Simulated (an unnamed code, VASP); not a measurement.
# BaCuC: VASP beside the unnamed code

One calculation is typed for both programs; each brings its own data sets and cutoff. How far apart do they land? The cell is invented: As first built, before any earlier steps moved the atoms (in the runner's words): it takes the BaCuGe structure with some of its atoms replaced by other elements, volume scaled by an estimate. It may not be a known or stable phase. The cell is taken from a series of VASP runs on this material, whose earlier steps may have relaxed, scaled or displaced it; both programs get it as it stands.

Method: plane waves, with VASP 6.6.1 beside it; single point at LDA and band structure at LDA, spin-orbit coupling, in the unnamed code.

## (1) The starting structure

Symmetry: P-6m2, No. 187, hexagonal system. The conventional cell has a = 3.582 Å, b = 3.582 Å, c = 4.572 Å, α = 90.00°, β = 90.00°, γ = 120.00°. Nearest to Ba lie 6 C at 3.08 Å and 6 Cu at 3.08 Å. Nearest to Cu lie 3 C at 2.07 Å and 6 Ba at 3.08 Å. C has 3 Cu at 2.07 Å and 6 Ba at 3.08 Å nearest. As first built, before any earlier steps moved the atoms (in the runner's words): sites of the BaCuGe structure (space group 187) filled with other elements, volume scaled by an estimate. Farther neighbours are not listed.

## (2) the unnamed code: single point, LDA

The unnamed code runs on its default PAW (the set named soft_2) files.

A single point gives forces, pressure and levels at one fixed geometry, so differences don't come from the geometry; what else differs is listed under the comparison.

input.yaml

```yaml
crystal:
  lattice:
    - [3.5817442111, 7.28e-08, 0.0]
    - [-1.7908724653, 3.1018815743, 0.0]
    - [0.0, 0.0, 4.5716183506]
  atoms:
    - { symbol: Ba, position: [0.0, 0.0, 0.0] }
    - { symbol: Cu, position: [0.33333333, 0.66666667, 0.5] }
    - { symbol: C, position: [0.66666667, 0.33333333, 0.5] }
hamiltonian:
  xc: lda
  pseudopotentials: { kind: paw }
kpoints:
  mp_grid: { grid: [9, 9, 6] }
scf:
  occupations: { method: fermi_dirac, width: 0.05 }
  n_extra_bands: 4
output:
  forces: true
  stress: true
  eigenvalues: true
```

The run is started by

```bash
dft run input.yaml --threads 2 --pin off --max-ram 4608MiB --backend cpu --events-out ev --progress --plain --runs-dir out
```

Numbers of over 12 decimals in the logs are rounded to 6 here.

The program printed:

```text
Warning: the atoms were moved onto the symmetric positions of the space group found under crystal.symmetry.tolerance 1.0e-5 (fractional; no operation is sought that the atoms, as they stand in a round, miss by more than twice it, and no atom is moved by as much as it), and the run uses the moved positions. Before a round's move an operation carried an atom to 3.58e-8 Å from where it should land, the largest such dist [...]
scf.n_extra_bands = 4 over 17 filled bands (N_el = 33.0): the run solves 21 bands
Engine: dft, aarch64-unknown-linux-gnu
Pseudopotentials: kind: paw
Pseudopotential: Ba, paw, valence charge 10, recommended cutoff 420 eV (normal), Ba.paw
Pseudopotential: Cu, paw, valence charge 19, recommended cutoff 420 eV (normal), Cu.paw
Pseudopotential: C, paw, valence charge 4, recommended cutoff 420 eV (normal), C.paw
Functional definition: SPW92
  exchange = slater_x
  correlation = pw_c
Crystal: 3 atoms, lattice volume = 50.791 Å³
Basis set: ecut = 420 eV, 993 PW (Γ)
Bands: 21, of which v1, the nominal top of the filled ones, is band 17 counted from 1 (16 counted from 0)
Symmetry: 12 space group operations
Space group: P-6m2 (ITA 187), of the structure as read, at distance tolerance 3.7e-5 Å
k-points: 48 of 486 (time reversal used)
Non-local potential: Ba, projectors of the file, l = 0: 3, l = 1: 2, l = 2: 2, l = 3: 2
Non-local potential: Cu, projectors of the file, l = 0: 3, l = 1: 2, l = 2: 3, l = 3: 1
Non-local potential: C, projectors of the file, l = 0: 2, l = 1: 2, l = 2: 1
PAW form: soft (Blöchl's): semilocal exchange-correlation on the pseudo side does not see the compensation charge
PAW frozen core: Ba, regenerated for the run's functional, and the local potential with it (the file was generated under x = pbe(κ = 0.804, μ = 0.219515), c = pbe(β = 0.066725))
PAW frozen core: Cu, regenerated for the run's functional, and the local potential with it (the file was generated under x = pbe(κ = 0.804, μ = 0.219515), c = pbe(β = 0.066725))
PAW frozen core: C, regenerated for the run's functional, and the local potential with it (the file was generated under x = pbe(κ = 0.804, μ = 0.219515), c = pbe(β = 0.066725))
PAW one-centre angular grid: Ba, 194 points (default); XC on 64 Gauss nodes
PAW one-centre angular grid: Cu, 590 points (default); XC on 64 Gauss nodes
PAW one-centre angular grid: C, 110 points (default); XC on 64 Gauss nodes
Initial density: superposition of atomic densities (neutral atoms: chi_scale 0, normalization atom), corrected by the library's trained network
Initial wavefunctions: pseudopotential atomic-orbital guess
Functional: x = slater, c = lda
SCF iter   1: F=—  HF=-12576.587720 eV  |F-HF|=—  |Δ(HF+E_count)|=         —  Δρ=8.83e-3  dr2=6.89e-2  ethr=1.77e-3  ⟨swp⟩=7.3  Hψ=6029  notcnv=0
preconditioner: auto → Kerker (q_TF=auto, 2.539 Å⁻¹)  [metal: Δε(μ)=0.004 eV  Ē_g=9.427 eV  σ=0.050 eV  W_gap=0.02  n_scr=20 (ndim 8)  ℏωp=25.0 eV  f_vac=0.000  D(μ)=2.15/eV (n_scr^D=22)]
SCF iter   2: F=—  HF=-12576.574863 eV  |F-HF|=—  |Δ(HF+E_count)|=   1.29e-2  Δρ=5.08e-3  dr2=3.01e-2  ethr=2.09e-4  ⟨swp⟩=2.0  Hψ=1680  notcnv=0  defer=2
SCF iter   3: F=—  HF=-12576.566307 eV  |F-HF|=—  |Δ(HF+E_count)|=   8.56e-3  Δρ=1.63e-3  dr2=1.30e-3  ethr=9.13e-5  ⟨swp⟩=2.4  Hψ=1800  notcnv=0  defer=2
SCF iter   4: F=—  HF=-12576.566132 eV  |F-HF|=—  |Δ(HF+E_count)|=   1.75e-4  Δρ=8.40e-4  dr2=4.02e-4  ethr=3.93e-6  ⟨swp⟩=2.0  Hψ=1707  notcnv=0  defer=2
SCF iter   5: F=—  HF=-12576.566012 eV  |F-HF|=—  |Δ(HF+E_count)|=   1.20e-4  Δρ=5.06e-4  dr2=1.01e-4  ethr=1.22e-6  ⟨swp⟩=2.0  Hψ=1776  notcnv=0  defer=2
SCF iter   6: F=—  HF=-12576.565997 eV  |F-HF|=—  |Δ(HF+E_count)|=   1.46e-5  Δρ=8.88e-5  dr2=5.79e-6  ethr=3.07e-7  ⟨swp⟩=2.1  Hψ=1644  notcnv=0  defer=2
SCF iter   7: F=—  HF=-12576.565999 eV  |F-HF|=—  |Δ(HF+E_count)|=   2.22e-6  Δρ=3.70e-5  dr2=5.59e-7  ethr=1.75e-8  ⟨swp⟩=2.0  Hψ=1642  notcnv=0  defer=2
SCF iter   8: F=-12576.565999 eV  HF=-12576.565999 eV  |F-HF|=1.10e-8  |Δ(HF+E_count)|=   4.72e-8  Δρ=7.91e-6  dr2=3.54e-8  ethr=3.03e-10  ⟨swp⟩=7.5  Hψ=4975  notcnv=0
SCF 1 converged in 8 iterations: F = -12576.565999 eV  dr2 = 3.54e-8
  greatest PAW one-centre occupation: 1.000 electrons in one spin orbital (limit 2), on the Cu atom at site 1 (counted from 0), in its partial waves of l = 0
SCF converged after 8 iterations
Free energy (F): -12576.565999 eV
Harris-Foulkes:  -12576.565999 eV  (|F-HF|=1.10e-8)
Internal energy: -12576.552246 eV  (E = F + TS)
E sigma→0 (E₀):  -12576.559123 eV
Entropy (-TS):   -0.013753 eV (-4.584 meV/atom)
Fermi energy:    12.495562 eV
--- Per-component energies (eV) ---
  E_band       = -423.239970
  E_kinetic    = 555.589680
  E_local      = -5831.327459  (includes V_loc(G=0)·N_el)
  E_nonlocal   = 477.025170
  E_hartree    = 2587.684824
  E_xc         = -304.790972
  E_vxc        = -312.198043  (∫ρ·V_xc dr)
  E_paw        = -6736.819831  (= ΣΔE_a)
  E_vpaw       = -487.711585  (= ΣTr[D̂ρ^β])
  E_aug_tail   = 0.000204  (compensation charges beyond the density's cutoff)
  E_ewald      = -3324.708871
  E_core_change = 0.795008  (= ΣΔE_core)
  E_smearing   = -0.013753  (= −TS)
  E_closure    = 0.000000  (closes the sum)
  Σ components = -12576.565999   (vs F -12576.565999, Δ=0.00e0)
--- Forces (eV/Å), atoms counted from 1 ---
  atom   1  Ba     0.00000000    -0.00000000     0.00000000
  atom   2  Cu    -0.00000000    -0.00000000     0.00000000
  atom   3  C      0.00000000     0.00000000     0.00000000
  max |Σ_I F_I| component: 1.67e-16 eV/Å
--- Stress (GPa, compression-positive) ---
       -1.994508       0.000000       0.000000
        0.000000      -1.994508       0.000000
        0.000000       0.000000      -2.178608
  P = ⅓ Tr σ = -2.0559 GPa (-20.559 kbar)
--- Band table (eV; the first three rows and the last of 48) ---
  k-point 0: bands = [... 13 lower, 9.3756, 12.1900, 13.0869, 13.7079, 13.7079, 15.4923, 16.8277, 16.8278]
  k-point 1: bands = [... 13 lower, 9.3784, 11.4746, 13.5073, 13.8191, 13.8191, 15.7789, 16.5692, 16.5692]
  k-point 2: bands = [... 13 lower, 9.3795, 10.4059, 14.0007, 14.0866, 14.0866, 16.1380, 16.1380, 16.4318]
  k-point 47: bands = [... 13 lower, 9.2815, 9.9939, 10.9855, 12.6794, 14.6980, 17.4393, 17.8628, 18.0554]
```

Wall time 5.5 s (2 threads of Arm Neoverse N1, shared host); peak memory 0.35 GiB.

The column dr2 measures how far the density is from self-consistency, as an energy; F and HF (Harris–Foulkes) agree once it is small.

The run ends at a pressure of -2.06 GPa.

## (3) VASP: single point, LDA

The same cell, functional (in two slightly different forms), mesh and smearing now go to VASP, with its own data sets and cutoff.

Lines of VASP's logs that name or quote its potential files are left out.

INCAR

```
SYSTEM = BaCuC
PREC = Accurate
ENCUT = 520
EDIFF = 1E-06
NELM = 100
ISMEAR = -1
SIGMA = 0.05
LREAL = .FALSE.
ALGO = Normal
GGA = CA
NBANDS = 18
LASPH = .TRUE.
LORBIT = 11
LWAVE = .FALSE.
LCHARG = .TRUE.
ISIF = 2
LELF = .TRUE.
LVHAR = .TRUE.
```

POSCAR

```
BaCuC
1.0
    3.5817442111      0.0000000728      0.0000000000
   -1.7908724653      3.1018815743      0.0000000000
    0.0000000000      0.0000000000      4.5716183506
Ba Cu C
1 1 1
Direct
    0.0000000000      0.0000000000      0.0000000000
    0.3333333300      0.6666666700      0.5000000000
    0.6666666700      0.3333333300      0.5000000000
```

KPOINTS

```
Automatic mesh
0
Gamma
9 9 6
0 0 0
```

Potentials, in the order of the species: Ba_sv, Cu and C (LDA family, release 64).

The run is started by

```bash
mpirun -np 1 vasp_std
```

The program printed:

```text
[banner, memory and clock lines left out]
running    1 mpi-ranks, on    1 nodes
 distrk:  each k-point on    1 cores,    1 groups
 distr:  one band on    1 cores,    1 groups

 POSCAR found type information on POSCAR BaCuC
 POSCAR found :  3 types and       3 ions
 LDA part: xc-table for (Slater(with rela. corr.)+CA(PZ))
 , standard interpolation
 POSCAR, INCAR and KPOINTS ok, starting setup
 FFT: planning ... GRIDC
 FFT: planning ... GRID_SOFT
 FFT: planning ... GRID
 WAVECAR not read
 entering main loop
       N       E                     dE             d eps       ncg     rms          rms(c)
DAV:   1     0.179586685128E+03    0.17959E+03   -0.11823E+04  1730   0.165E+03
DAV:   2    -0.342832237768E+01   -0.18302E+03   -0.17601E+03  1880   0.337E+02
DAV:   3    -0.190805615538E+02   -0.15652E+02   -0.15060E+02  2438   0.104E+02
DAV:   4    -0.197596632547E+02   -0.67910E+00   -0.67356E+00  2620   0.190E+01
DAV:   5    -0.197797084225E+02   -0.20045E-01   -0.20021E-01  2528   0.266E+00    0.209E+01
DAV:   6    -0.250268629651E+02   -0.52472E+01   -0.17329E+02  2272   0.272E+02    0.171E+01
DAV:   7    -0.158152264917E+02    0.92116E+01   -0.24002E+01  2200   0.176E+02    0.655E+00
DAV:   8    -0.152423557789E+02    0.57287E+00   -0.83482E+00  2382   0.584E+01    0.359E+00
DAV:   9    -0.152702406668E+02   -0.27885E-01   -0.22052E+00  2304   0.346E+01    0.204E+00
DAV:  10    -0.151925133411E+02    0.77727E-01   -0.38905E-01  2176   0.157E+01    0.179E-01
DAV:  11    -0.151949659335E+02   -0.24526E-02   -0.29871E-02  2046   0.110E+00    0.128E-01
DAV:  12    -0.151952113316E+02   -0.24540E-03   -0.32963E-03  2730   0.132E+00    0.128E-01
DAV:  13    -0.151949029106E+02    0.30842E-03   -0.18620E-03  2396   0.100E+00    0.142E-02
DAV:  14    -0.151949116002E+02   -0.86896E-05   -0.10378E-04  2688   0.743E-02    0.176E-02
DAV:  15    -0.151949065506E+02    0.50496E-05   -0.14121E-05  2594   0.901E-02    0.335E-03
DAV:  16    -0.151949063875E+02    0.16308E-06   -0.11375E-06  1150   0.191E-02
   1 F= -.15194906E+02 E0= -.15188444E+02  d E =-.129252E-01
```

From OUTCAR (step 3):

```text
ion  position               nearest neighbor table
   1  0.000  0.000  0.000-   3 3.08   3 3.08   2 3.08   2 3.08   2 3.08   3 3.08   2 3.08   3 3.08
                             3 3.08   3 3.08   2 3.08   2 3.08
   2  0.333  0.667  0.500-   3 2.07   3 2.07   3 2.07   1 3.08   1 3.08   1 3.08   1 3.08   1 3.08
                             1 3.08
   3  0.667  0.333  0.500-   2 2.07   2 2.07   2 2.07   1 3.08   1 3.08   1 3.08   1 3.08   1 3.08
                             1 3.08

  LATTYP: Found a hexagonal cell.
 ALAT       =     3.5817442111
 C/A-ratio  =     1.2763665078

 Subroutine GETGRP returns: Found 12 space group operations
 (whereof 12 operations were pure point group operations)

The static configuration has the point symmetry D_3h.

 Found     48 irreducible k-points:

   k-points           NKPTS =     48   k-points in BZ     NKDIM =     48   number of bands    NBANDS=     18

   dimension x,y,z NGX =    28 NGY =   28 NGZ =   36
   dimension x,y,z NGXF=    56 NGYF=   56 NGZF=   72

   ENCUT  =  520.0 eV  38.22 Ry    6.18 a.u.   6.66  6.66  8.50*2*pi/ulx,y,z

   NELECT =      25.0000    total number of electrons

 k-points in reciprocal lattice and weights: Automatic mesh
   0.00000000  0.00000000  0.00000000       0.002
   0.11111111  0.00000000  0.00000000       0.012
   0.22222222  0.00000000  0.00000000       0.012
   0.33333333  0.00000000  0.00000000       0.012
   0.44444444  0.00000000  0.00000000       0.012
   0.11111111  0.11111111  0.00000000       0.012
   0.22222222  0.11111111  0.00000000       0.025
   0.33333333  0.11111111  0.00000000       0.025
   0.44444444  0.11111111  0.00000000       0.012
[...]
0.33333333  0.22222222  0.50000000       0.025
   0.33333333  0.33333333  0.50000000       0.004

 average (electrostatic) potential at core
       1 -33.5766       2 -67.4311       3 -53.5975

 E-fermi :   4.9117

 k-point     1 :       0.0000    0.0000    0.0000
  band No.  band energies     occupation
    ...
      7       0.6820      2.00000
      8       1.3730      2.00000
      9       1.7734      2.00000
     10       1.7734      2.00000
     11       4.6411      1.99112
     12       5.4349      0.00006
     13       6.0875      0.00000
     14       6.0875      0.00000
     15       8.1355      0.00000
     16       9.1983      0.00000
    ...

 k-point     2 :       0.1111    0.0000    0.0000
  band No.  band energies     occupation
    ...
      7       0.7574      2.00000
      8       1.4616      2.00000
      9       1.7451      2.00000
     10       1.7592      2.00000
     11       4.4604      1.99976
     12       5.3415      0.00037
     13       5.8102      0.00000
     14       6.0395      0.00000
     15       8.6573      0.00000
     16       8.9452      0.00000
    ...

 k-point     3 :       0.2222    0.0000    0.0000
  band No.  band energies     occupation
    ...
      8       1.5961      2.00000
      9       1.6249      2.00000
     10       1.7234      2.00000
     11       4.1087      2.00000
     12       4.1847      2.00000
     13       5.7328      0.00000
     14       6.2835      0.00000
     15       8.4397      0.00000
     16      10.0104      0.00000
     17      10.0632      0.00000
    ...

  Total       -0.0093326     -0.0093326     -0.0399320      0.0000000     -0.0000000     -0.0000000
  in kB       -0.2943888     -0.2943888     -1.2596258      0.0000000     -0.0000000     -0.0000000
  external PRESSURE =      -0.6161345 kB  Pullay stress =       0.0000000 kB

  energy-cutoff  :      520.00
  volume of cell :       50.79
      direct lattice vectors                 reciprocal lattice vectors
     3.581744211  0.000000073  0.000000000     0.279193580  0.161192516  0.000000000
    -1.790872465  3.101881574  0.000000000    -0.000000007  0.322384967  0.000000000
     0.000000000  0.000000000  4.571618351     0.000000000  0.000000000  0.218740919

 POSITION                                       TOTAL-FORCE (eV/Angst)
 -----------------------------------------------------------------------------------
      0.00000      0.00000      0.00000         0.000000     -0.000000      0.000000
     -0.00000      2.06792      2.28581        -0.000000     -0.000000      0.000000
      1.79087      1.03396      2.28581         0.000000      0.000000      0.000000
 -----------------------------------------------------------------------------------
    total drift:                                0.000003     -0.000001      0.000000

  FREE ENERGIE OF THE ION-ELECTRON SYSTEM (eV)
  ---------------------------------------------------
  free  energy   TOTEN  =       -15.1949063875 eV

  energy  without entropy=      -15.1819811669  energy(sigma->0) =      -15.18844378

 total charge
# of ion       s       p       d       tot
------------------------------------------
    1        2.040   5.558   0.541   8.139
    2        0.539   0.442   9.116  10.097
    3        0.870   1.325   0.000   2.194
--------------------------------------------------
tot          3.449   7.325   9.657  20.430

[... 3 further parts left out ...]
```

Harder data sets than Ba_sv exist (the GW ones), and pressures, volumes and forces can shift noticeably with them.

## (4) Differences

Known differences besides the potentials themselves: the two LDA forms differ slightly; the data sets hold 33 valence electrons in the unnamed code (default PAW (the set named soft_2) files) and 25 in VASP; the cutoff is 420 eV in the unnamed code and 520 eV in VASP; VASP's log shows a relativistic correction to its local exchange, the unnamed code's none. Total energies have different zeros and are not compared.

Both answers:

| quantity | unnamed code | VASP | difference |
| --- | --- | --- | --- |
| pressure (GPa) | -2.06 | -0.06 | -1.99 |
| pressure without the unnamed code's Pulay correction (GPa) | -2.21 | -0.06 | -2.15 |

The unnamed code's pressure holds a Pulay correction of 0.16 GPa; VASP's holds none.

## (5) Other set-ups

Further runs change the set-up of one program: the unnamed code's method, potentials or start, or VASP's data sets, cutoff or form of LDA. The table gives the unnamed code less VASP for each quantity, since a change that brings one quantity closer may part another.

```
                                        run  pressure (GPa)  pressure without the unnamed code's Pulay correction (GPa)
                                   as above            -2.0                                              -2.2
                       cores kept as stored            -1.9                                              -2.1
  unnamed's larger PAW set (cutoff 1050 eV)            -2.0
norm-conserving potentials (cutoff 1252 eV)            -2.1
```

Wall times of the further runs, in the table's order: the unnamed code 7.1 s, the unnamed code 22 s and the unnamed code 34 s, on 2 threads of Arm Neoverse N1, shared host.

## (6) the unnamed code: band structure, LDA, spin-orbit coupling

With cell and atoms fixed, the geometry can't cause a difference; cores, projectors, grids and the points listed under the comparison can.

The cell is taken from a series of VASP runs on this material, whose earlier steps may have relaxed, scaled or displaced it; both programs get it as it stands.

input.yaml, the sections that differ from step 2:

```yaml
hamiltonian:
  xc: lda
  pseudopotentials: { kind: paw_fr }
magnetization:
  noncollinear: true
  spin_orbit: true
kpoints:
  mp_grid: { grid: [7, 7, 5] }
  band_path:
    path:
      - [0.0, 0.0, 0.0]
      - [0.13333, 0.0, 0.0]
      - [0.3, 0.0, 0.0]
      - [0.46667, 0.0, 0.0]
      - [0.46667, 0.06667, 0.0]
      - [0.41111, 0.17778, 0.0]
      - [0.35556, 0.28889, 0.0]
      - [0.28889, 0.28889, 0.0]
      - [0.17778, 0.17778, 0.0]
      - [0.06667, 0.06667, 0.0]
      - [0.0, 0.0, 0.03333]
      - [0.0, 0.0, 0.2]
      - [0.0, 0.0, 0.36667]
      - [0.0, 0.0, 0.5]
      - [0.16667, 0.0, 0.5]
      - [0.3, 0.0, 0.5]
      - [0.46667, 0.0, 0.5]
      - [0.46667, 0.06667, 0.5]
      - [0.41111, 0.17778, 0.5]
      - [0.35556, 0.28889, 0.5]
      - [0.28889, 0.28889, 0.5]
      - [0.17778, 0.17778, 0.5]
      - [0.06667, 0.06667, 0.5]
      - [0.5, 0.0, 0.46667]
      - [0.5, 0.0, 0.3]
      - [0.5, 0.0, 0.13333]
      - [0.33333, 0.33333, 0.0]
      - [0.33333, 0.33333, 0.16667]
      - [0.33333, 0.33333, 0.33333]
      - [0.33333, 0.33333, 0.5]
    npoints: 1
scf:
  occupations: { method: fermi_dirac, width: 0.05 }
  n_extra_bands: 14
# crystal, output: as in step 2
```

The run is started by

```bash
dft run input.yaml --threads 2 --pin off --max-ram 4608MiB --backend cpu --events-out ev --progress --plain --runs-dir out
```

The program printed:

```text
[...]
non-collinear run that drives no moment, with spin-orbit: no starting moment large enough to seed its density (crystal.atoms[].spin), no starting occupations that ask for one, no magnetisation constraint and no magnetic field, so the semilocal B_xc is pinned to zero
Crystal: 3 atoms, lattice volume = 50.791 Å³
[...]
k-point 1: bands = [... 29 lower, 11.2752, 13.6218, 13.6218, 13.8214, 13.8357, 13.8928, 13.8928, 15.8911, ... 10 higher]
  k-point 2: bands = [... 29 lower, 10.0563, 14.1388, 14.1388, 14.1517, 14.1622, 14.2097, 14.2097, 15.9446, ... 10 higher]
  k-point 23: bands = [... 29 lower, 9.9842, 10.9902, 11.0462, 12.5267, 12.6301, 14.2331, 14.5068, 17.0223, ... 10 higher]
[key lines of the parts left out:]
SCF converged after 14 iterations
Magnetization: |M| = 0.0000 μB,  M = (+0.0000, +0.0000, +0.0000) μB
Free energy (F): -12581.517073 eV
Fermi energy:    12.586746 eV
P = ⅓ Tr σ = -2.1967 GPa (-21.967 kbar)
```

The job ended after 35 s (2 threads; peak memory 0.54 GiB; 69 s of CPU time).

(Continued in part 2 of 2.)

[Lines on the potential files, build, host, timing and source positions are cut from VASP's logs without a mark.]

[Logs are printed without paths, hosts, clocks, repeated set-up lines and the standing remarks that a program may print on its own settings, such as how far it seeks lower states.]

[Hosts, paths, dates, database ids (printed as entryN), source tags and the programs' standing remarks are cut or masked in the printed files.]
